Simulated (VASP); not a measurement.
# SmMg2Bi2 (P-3m1) in VASP: relaxation of cell and atoms with PBEsol+U

Aim: the relaxation of cell and atoms of SmMg2Bi2 with PBEsol+U.

Everything below comes from runs of VASP 6.6.1. Logs are shortened: lines on timing, memory, paths and dates and some standing lists are left out, and cuts for length are marked.

## Step 1: The cell of the first run

Symmetry: P-3m1, No. 164, trigonal system. Conventional cell: a = 4.870 Å, b = 4.870 Å, c = 7.406 Å, α = 90.00°, β = 90.00°, γ = 120.00°. Sm (site symmetry -3m) has 6 Bi at 3.33 Å and 6 Mg at 3.86 Å within 4.4 Å. Within 3.9 Å of Mg (site symmetry 3m) lie 4 Bi at 2.94 to 2.98 Å and 3 Mg at 3.52 Å and 3 Sm at 3.86 Å. Within 3.9 Å of Bi (site symmetry 3m) lie 4 Mg at 2.94 to 2.98 Å and 3 Sm at 3.33 Å.

## Step 2: Relaxation of cell and atoms, PBEsol+U, collinear spin, ferromagnetic start

The input, INCAR:

```
PREC = Accurate
ENCUT = 600
EDIFF = 1E-6
ISMEAR = 0
SIGMA = 0.1
LREAL = False
LASPH = True
NELM = 150
ALGO = Normal
ISIF = 3
LWAVE = False
LCHARG = False
ISPIN = 2
MAGMOM = 5 0 0 0 0
LORBIT = 11
LMAXMIX = 6
LDAU = True
LDAUTYPE = 2
LDAUL = 3 -1 -1
LDAUU = 6 0 0
LDAUJ = 0 0 0
LDAUPRINT = 1
GGA = PS
IBRION = 2
NSW = 80
EDIFFG = -0.005
KPAR = 4
```

The input, KPOINTS:

```
Automatic mesh
0
Gamma
  9 9 4
```

The input, POSCAR:

```
SmMg2Bi2
1.0
    4.8696877763      0.0000000000      0.0000000000
   -2.4348438882      4.2172733228      0.0000000000
    0.0000000000      0.0000000000      7.4057090000
Sm Mg Bi
1 2 2
Direct
    0.0000000000      0.0000000000      0.0000000000
    0.3333333300      0.6666666700      0.3574780000
    0.6666666700      0.3333333300      0.6425220000
    0.3333333300      0.6666666700      0.7595840000
    0.6666666700      0.3333333300      0.2404160000
```

Potentials or basis: VASP PAW PBE potentials, release 64 (Sm, Mg, Bi_d).

On the command line:

```console
> cat potpaw_PBE.64/Sm/POTCAR potpaw_PBE.64/Mg/POTCAR potpaw_PBE.64/Bi_d/POTCAR > POTCAR
> mpirun -np 4 vasp_std > vasp.out
```

OUTCAR:

```text
PREC = Accurate
   ENCUT = 600
   EDIFF = 1E-6
   ISMEAR = 0
   LREAL = False
   LASPH = True
   NELM = 150
   ISIF = 3
   ISPIN = 2
   LORBIT = 11
   GGA = PS
   IBRION = 2
   NSW = 80
   EDIFFG = -0.005

 ion  position               nearest neighbor table
   1  0.000  0.000  0.000-   4 3.33   5 3.33   5 3.33   4 3.33   5 3.33   4 3.33
   2  0.333  0.667  0.357-   5 2.94   5 2.94   5 2.94   4 2.98   3 3.52   3 3.52   3 3.52
   3  0.667  0.333  0.643-   4 2.94   4 2.94   4 2.94   5 2.98   2 3.52   2 3.52   2 3.52
   4  0.333  0.667  0.760-   3 2.94   3 2.94   3 2.94   2 2.98   1 3.33   1 3.33   1 3.33
   5  0.667  0.333  0.240-   2 2.94   2 2.94   2 2.94   3 2.98   1 3.33   1 3.33   1 3.33

  LATTYP: Found a hexagonal cell.
 ALAT       =     4.8696877763
 C/A-ratio  =     1.5207769656

  Lattice vectors:

 A1 = (   4.8696877763,   0.0000000000,   0.0000000000)
 A2 = (  -2.4348438882,   4.2172733228,   0.0000000000)
 A3 = (   0.0000000000,   0.0000000000,   7.4057090000)

Analysis of symmetry for initial positions (statically):
=====================================================================
 Subroutine PRICEL returns:
 Original cell was already a primitive cell.

 Routine SETGRP: Setting up the symmetry group for a
 hexagonal supercell.

 Subroutine GETGRP returns: Found 12 space group operations
 (whereof 12 operations were pure point group operations)
 out of a pool of 24 trial point group operations.

The static configuration has the point symmetry D_3d.

Analysis of symmetry for dynamics (positions and initial velocities):
=====================================================================
 Subroutine PRICEL returns:
 Original cell was already a primitive cell.

 Routine SETGRP: Setting up the symmetry group for a
 hexagonal supercell.

 Subroutine GETGRP returns: Found 12 space group operations
 (whereof 12 operations were pure point group operations)
 out of a pool of 24 trial point group operations.

The dynamic configuration has the point symmetry D_3d.

Analysis of structural, dynamic, and magnetic symmetry:
=====================================================================
 Subroutine PRICEL returns:
 Original cell was already a primitive cell.

 Routine SETGRP: Setting up the symmetry group for a
 hexagonal supercell.

 Subroutine GETGRP returns: Found 12 space group operations
 (whereof 12 operations were pure point group operations)
 out of a pool of 24 trial point group operations.

The overall configuration has the point symmetry D_3d.

 Subroutine INISYM returns: Found 12 space group operations
 (whereof 12 operations are pure point group operations),
 and found     1 'primitive' translations

----------------------------------------------------------------------------------------

                                     Primitive cell

  volume of cell :     152.0896

  direct lattice vectors                    reciprocal lattice vectors
     4.869687776  0.000000000  0.000000000     0.205351974  0.118560018  0.000000000
    -2.434843888  4.217273323  0.000000000     0.000000000  0.237120035  0.000000000
     0.000000000  0.000000000  7.405709000     0.000000000  0.000000000  0.135030961

  length of vectors
     4.869687776  4.869687776  7.405709000     0.237120035  0.237120035  0.135030961

  position of ions in fractional coordinates (direct lattice)
     0.000000000  0.000000000  0.000000000
     0.333333330  0.666666670  0.357478000
     0.666666670  0.333333330  0.642522000
     0.333333330  0.666666670  0.759584000
     0.666666670  0.333333330  0.240416000

  ion indices of the primitive-cell ions
   primitive index   ion index
[... 99 lines left out ...]
  Fermi-wavevector in a.u.,A,eV,Ry     =   1.129878  2.135160 17.369537  1.276625
  Thomas-Fermi vector in A             =   2.266573
   LORBIT       =     11    0 simple, 1 ext, 2 COOP (PROOUT), +10 PAW based schemes
 LDA+U is selected, type is set to LDAUTYPE =  2
   angular momentum for each species LDAUL =     3   -1   -1
   U (eV)           for each species LDAUU =   6.0  0.0  0.0
   J (eV)           for each species LDAUJ =   0.0  0.0  0.0
   GGA     = PS    functional components
   LHFCALC =     F    Hartree Fock is set to
   AEXX    =    0.0000 exact exchange contribution
   IVDW    =     0    specifies the selected vdW correction
   LEPSILON=     F    determine dielectric tensor
   LRPA    =     F    only Hartree local field effects (RPA)
 conjugate gradient relaxation of ions
 spin polarized calculation
 Gauss-broadening in eV      SIGMA  =   0.10
  energy-cutoff  :      600.00
  volume of cell :      152.09
 maximum number of plane-waves:      5094
 NGX is ok and might be reduce to    40
   NGX = 19   NGY = 19   NGZ = 29

--------------------------------------- Ionic step        1  -------------------------------------------

 number of electron      49.9999998 magnetization       6.0009357

 Free energy of the ion-electron system (eV)
  ---------------------------------------------------
  ext. energy  EPLUGINS =         0.00000000
  ---------------------------------------------------
  free energy    TOTEN  =       -23.59587581 eV

  energy without entropy =      -23.59550111  energy(sigma->0) =      -23.59568846

------------------------ aborting loop because EDIFF is reached ----------------------------------------

  FORCE on cell =-STRESS in cart. coord.  units (eV):
  Direction    XX          YY          ZZ          XY          YZ          ZX
  --------------------------------------------------------------------------------------
  -------------------------------------------------------------------------------------
  Total       -0.2874137     -0.2874137      1.4606241      0.0000000      0.0000000      0.0000000
  in kB       -3.0277396     -3.0277396     15.3868439      0.0000000      0.0000000      0.0000000
  external PRESSURE =       3.1104549 kB  Pullay stress =       0.0000000 kB
[... 98 lines left out ...]
  FREE ENERGIE OF THE ION-ELECTRON SYSTEM (eV)
  ---------------------------------------------------
  free  energy   TOTEN  =       -23.6387718896 eV

  energy  without entropy=      -23.6386749641  energy(sigma->0) =      -23.63872343

[... ionic steps 4 to 17 ...]

--------------------------------------- Ionic step       18  -------------------------------------------

 number of electron      50.0000003 magnetization       5.9999965

------------------------ aborting loop because EDIFF is reached ----------------------------------------
[... 67 lines left out ...]
  FREE ENERGIE OF THE ION-ELECTRON SYSTEM (eV)
  ---------------------------------------------------
  free  energy   TOTEN  =       -23.6681487286 eV

  energy  without entropy=      -23.6680790163  energy(sigma->0) =      -23.66811387

atom =   1  type =  1  l = 3

 onsite density matrix

spin component  1

  0.5397  0.0000  0.0000  0.4805  0.0000  0.0000  0.0000
  0.0000  0.9685 -0.0000  0.0000 -0.0005  0.0000 -0.0000
  0.0000 -0.0000  0.9711  0.0000 -0.0000 -0.0005 -0.0000
  0.4805  0.0000  0.0000  0.4317  0.0000  0.0000 -0.0000
  0.0000 -0.0005 -0.0000  0.0000  0.9711  0.0000  0.0000
  0.0000  0.0000 -0.0005  0.0000  0.0000  0.9685  0.0000
  0.0000 -0.0000 -0.0000 -0.0000  0.0000  0.0000  0.9728

spin component  2

  0.0008 -0.0000  0.0000 -0.0007  0.0000 -0.0000 -0.0000
 -0.0000  0.0013  0.0000  0.0000  0.0003 -0.0000  0.0000
  0.0000  0.0000  0.0006 -0.0000 -0.0000  0.0003 -0.0000
 -0.0007  0.0000 -0.0000  0.0007 -0.0000  0.0000  0.0000
  0.0000  0.0003 -0.0000 -0.0000  0.0006 -0.0000  0.0000
 -0.0000 -0.0000  0.0003  0.0000 -0.0000  0.0013 -0.0000
 -0.0000  0.0000 -0.0000  0.0000  0.0000 -0.0000  0.0005

 occupancies and eigenvectors

  o =  0.0001  v =  0.0000  0.0000  0.0000  0.0000  0.0000  0.0000  0.0000 -0.6780  0.0000  0.0000 -0.7350  0.0000  0.0000  0.0000      0.0000  0.0000  0.0000  0.0000  0.0000  0.0000  0.0000  0.0000  0.0000  0.0000  0.0000  0.0000  0.0000  0.0000
  o =  0.0005  v =  0.0000  0.0000  0.0000  0.0000  0.0000  0.0000  0.0000 -0.0000 -0.0000 -0.0000  0.0000  0.0000  0.0000 -1.0000      0.0000  0.0000  0.0000  0.0000  0.0000  0.0000  0.0000  0.0000  0.0000  0.0000  0.0000  0.0000  0.0000  0.0000
  o =  0.0005  v =  0.0000  0.0000  0.0000  0.0000  0.0000  0.0000  0.0000  0.0000  0.2894 -0.4753 -0.0000 -0.8135  0.1691  0.0000      0.0000  0.0000  0.0000  0.0000  0.0000  0.0000  0.0000  0.0000  0.0000  0.0000  0.0000  0.0000  0.0000  0.0000
  o =  0.0005  v =  0.0000  0.0000  0.0000  0.0000  0.0000  0.0000  0.0000 -0.0000 -0.1691 -0.8135  0.0000  0.4753  0.2894  0.0000      0.0000  0.0000  0.0000  0.0000  0.0000  0.0000  0.0000  0.0000  0.0000  0.0000  0.0000  0.0000  0.0000  0.0000
  o =  0.0014  v =  0.0000  0.0000  0.0000  0.0000  0.0000  0.0000  0.0000  0.0000  0.7782  0.1889 -0.0000  0.2768  0.5312 -0.0000      0.0000  0.0000  0.0000  0.0000  0.0000  0.0000  0.0000  0.0000  0.0000  0.0000  0.0000  0.0000  0.0000  0.0000
  o =  0.0014  v =  0.0000  0.0000  0.0000  0.0000  0.0000  0.0000  0.0000 -0.0000 -0.5312  0.2768  0.0000 -0.1889  0.7782 -0.0000      0.0000  0.0000  0.0000  0.0000  0.0000  0.0000  0.0000  0.0000  0.0000  0.0000  0.0000  0.0000  0.0000  0.0000
  o =  0.0015  v =  0.0000  0.0000  0.0000  0.0000  0.0000  0.0000  0.0000  0.7350 -0.0000 -0.0000 -0.6780 -0.0000 -0.0000 -0.0000      0.0000  0.0000  0.0000  0.0000  0.0000  0.0000  0.0000  0.0000  0.0000  0.0000  0.0000  0.0000  0.0000  0.0000
  o =  0.0021  v =  0.6664  0.0000 -0.0000 -0.7456 -0.0000  0.0000 -0.0000  0.0000  0.0000  0.0000  0.0000  0.0000  0.0000  0.0000      0.0000  0.0000  0.0000  0.0000  0.0000  0.0000  0.0000  0.0000  0.0000  0.0000  0.0000  0.0000  0.0000  0.0000
  o =  0.9684  v =  0.0000 -0.8387 -0.0964  0.0000 -0.1579 -0.5122 -0.0000  0.0000  0.0000  0.0000  0.0000  0.0000  0.0000  0.0000      0.0000  0.0000  0.0000  0.0000  0.0000  0.0000  0.0000  0.0000  0.0000  0.0000  0.0000  0.0000  0.0000  0.0000
  o =  0.9684  v =  0.0000 -0.5122  0.1579  0.0000 -0.0964  0.8387  0.0000  0.0000  0.0000  0.0000  0.0000  0.0000  0.0000  0.0000      0.0000  0.0000  0.0000  0.0000  0.0000  0.0000  0.0000  0.0000  0.0000  0.0000  0.0000  0.0000  0.0000  0.0000
  o =  0.9693  v =  0.7456  0.0000  0.0000  0.6664  0.0000  0.0000 -0.0000  0.0000  0.0000  0.0000  0.0000  0.0000  0.0000  0.0000      0.0000  0.0000  0.0000  0.0000  0.0000  0.0000  0.0000  0.0000  0.0000  0.0000  0.0000  0.0000  0.0000  0.0000
  o =  0.9712  v = -0.0000  0.1578 -0.5124 -0.0000 -0.8386  0.0964 -0.0000  0.0000  0.0000  0.0000  0.0000  0.0000  0.0000  0.0000      0.0000  0.0000  0.0000  0.0000  0.0000  0.0000  0.0000  0.0000  0.0000  0.0000  0.0000  0.0000  0.0000  0.0000
  o =  0.9712  v =  0.0000 -0.0964 -0.8386  0.0000  0.5124  0.1578 -0.0000  0.0000  0.0000  0.0000  0.0000  0.0000  0.0000  0.0000      0.0000  0.0000  0.0000  0.0000  0.0000  0.0000  0.0000  0.0000  0.0000  0.0000  0.0000  0.0000  0.0000  0.0000
  o =  0.9728  v = -0.0000  0.0000  0.0000 -0.0000 -0.0000 -0.0000 -1.0000  0.0000  0.0000  0.0000  0.0000  0.0000  0.0000  0.0000      0.0000  0.0000  0.0000  0.0000  0.0000  0.0000  0.0000  0.0000  0.0000  0.0000  0.0000  0.0000  0.0000  0.0000

--------------------------------------- Ionic step       20  -------------------------------------------

 number of electron      50.0000002 magnetization       5.9999967

 Free energy of the ion-electron system (eV)
  ---------------------------------------------------
  ext. energy  EPLUGINS =         0.00000000
  ---------------------------------------------------
  free energy    TOTEN  =       -23.66815022 eV

  energy without entropy =      -23.66808121  energy(sigma->0) =      -23.66811571

 E-fermi :   4.2744     XC(G=0):  -9.1203

 val. band max:        4.1475722830   @ k =   0.0000   0.0000   0.0000
 cond. band min:       4.3825985456   @ k =   0.0000   0.0000   0.0000
 fundamental gap:      0.2350262626
 Fermi energy:         4.2743771950

 spin component 1

 k-point     1 :       0.0000    0.0000    0.0000
  band No.  band energies     occupation
      1     -34.7938      1.00000
      2     -17.9556      1.00000
      3     -17.9556      1.00000
      4     -17.9494      1.00000
      5     -17.9494      1.00000
      6     -17.9305      1.00000
[... 1755 lines left out ...]
  FREE ENERGIE OF THE ION-ELECTRON SYSTEM (eV)
  ---------------------------------------------------
  free  energy   TOTEN  =       -23.6681502167 eV

  energy  without entropy=      -23.6680812057  energy(sigma->0) =      -23.66811571

 reached required accuracy - stopping structural energy minimisation

 total charge

# of ion       s       p       d       f       tot
--------------------------------------------------
    1        2.023   5.661   0.246   5.822  13.752
    2        0.180   0.126   0.018   0.000   0.324
    3        0.180   0.126   0.018   0.000   0.324
    4        1.427   1.737   9.877   0.000  13.041
    5        1.427   1.737   9.877   0.000  13.041
--------------------------------------------------
tot          5.237   9.387  20.037   5.822  40.483

 magnetization (x)

# of ion       s       p       d       f       tot
--------------------------------------------------
    1       -0.016  -0.087   0.043   5.811   5.751
    2       -0.002  -0.002  -0.000   0.000  -0.004
    3       -0.002  -0.002  -0.000   0.000  -0.004
    4       -0.003  -0.020   0.001   0.000  -0.022
    5       -0.003  -0.020   0.001   0.000  -0.022
--------------------------------------------------
tot         -0.024  -0.131   0.045   5.811   5.700
```

It took 27 min on 4 MPI ranks of Intel Xeon 6975P-C (Granite Rapids), shared host; peak memory 0.76 GiB.

Results:

```
Free energy                                           : -23.6682 eV
Relaxed volume                                        : 30.93 Å³/atom
Relaxed cell                                          : a = 4.785 Å, b = 4.785 Å, c = 7.799 Å, α = 90.00°, β = 90.00°, γ = 120.00°
Space group after relaxing (to 0.05 Å)                : P-3m1 (No. 164)
Energy gained by relaxing                             : 14.5 meV/atom
Ionic steps                                           : 20
Pressure after relaxing                               : 0.0 GPa
Largest force after relaxing                          : 0.004 eV/Å
Band gap on the k mesh                                : 0.23 eV, direct
Net moment                                            : 6.00 μB per cell
Site moments                                          : Sm +5.75; Mg -0.00; Bi -0.02 μB
Valence electrons inside the program's atomic spheres : Sm 13.75; Mg 0.32; Bi 13.04
```

Forces on the atoms (eV/Å):
```
Sm   0.000  0.000  0.000
Mg   0.000  0.000  0.003
Mg   0.000  0.000 -0.003
Bi   0.000  0.000 -0.004
Bi   0.000  0.000  0.004
```

The path:
```csv
step,energy change (eV),largest force (eV/Å),pressure (GPa),volume (Å³)
1,0.0000,0.1766,0.31,152.09
2,-0.0225,0.2051,0.04,153.38
3,-0.0429,0.2384,-0.50,156.12
4,-0.0592,0.1940,0.07,154.12
5,-0.0616,0.1704,0.36,153.15
6,-0.0706,0.0623,0.05,154.48
7,-0.0709,0.0596,0.01,154.75
8,-0.0716,0.0367,-0.03,154.85
9,-0.0721,0.0139,-0.09,155.04
10,-0.0721,0.0029,0.13,154.22
11,-0.0723,0.0048,-0.01,154.59
12,-0.0723,0.0044,-0.03,154.56
13,-0.0722,0.0034,0.07,154.39
14,-0.0723,0.0034,0.03,154.50
15,-0.0723,0.0034,0.07,154.52
16,-0.0723,0.0039,0.08,154.55
17,-0.0720,0.0076,-0.18,155.27
18,-0.0723,0.0044,-0.01,154.73
19,-0.0723,0.0050,-0.03,154.73
20,-0.0723,0.0042,0.01,154.64
```

Final structure:
```yaml
crystal:
  lattice:
    - [4.78499, 0.00000, 0.00000]
    - [-2.39249, 4.14392, 0.00000]
    - [0.00000, 0.00000, 7.79865]
  atoms:
    - { symbol: Sm, position: [0.00000, 0.00000, 0.00000] }
    - { symbol: Mg, position: [0.33333, 0.66667, 0.37177] }
    - { symbol: Mg, position: [0.66667, 0.33333, 0.62823] }
    - { symbol: Bi, position: [0.33333, 0.66667, 0.75254] }
    - { symbol: Bi, position: [0.66667, 0.33333, 0.24746] }
```

Levels at points of the mesh, in eV from the valence-band top:
Spin up:
| k point | band 24 | band 25 | band 26 | band 27 | band 28 | band 29 | band 30 | band 31 | band 32 | band 33 |
| --- | --- | --- | --- | --- | --- | --- | --- | --- | --- | --- |
| (0.00, 0.00, 0.00) | -0.97 | -0.92 | -0.25 | 0.00 | 0.00 | 0.24 | 0.74 | 1.65 | 1.93 | 1.93 |
| (0.00, 0.00, 0.50) | -1.01 | -1.01 | -0.91 | -0.42 | -0.42 | 0.67 | 1.53 | 1.77 | 1.77 | 3.25 |
Spin down:
| k point | band 18 | band 19 | band 20 | band 21 | band 22 | band 23 | band 24 | band 25 | band 26 | band 27 |
| --- | --- | --- | --- | --- | --- | --- | --- | --- | --- | --- |
| (0.00, 0.00, 0.00) | -1.48 | -1.48 | -0.30 | -0.30 | -0.24 | 0.36 | 0.74 | 2.03 | 2.46 | 2.46 |
| (0.00, 0.00, 0.50) | -2.52 | -1.17 | -1.17 | -0.82 | -0.82 | 0.77 | 1.57 | 2.23 | 2.23 | 3.67 |

Eigenvalues of the final occupation matrices:
```
    site  spin  trace                         eigenvalues
site 1 f     1   5.82  0.00 0.97 0.97 0.97 0.97 0.97 0.97
site 1 f     2   0.01  0.00 0.00 0.00 0.00 0.00 0.00 0.00
```

Caveat: the magnetic or orbital state may not be the lowest; the PAW data sets were made with another functional, which shifts forces and pressure a little; spin-orbit coupling is left out, which moves the levels of the heavy elements. A k mesh can miss the band edges.
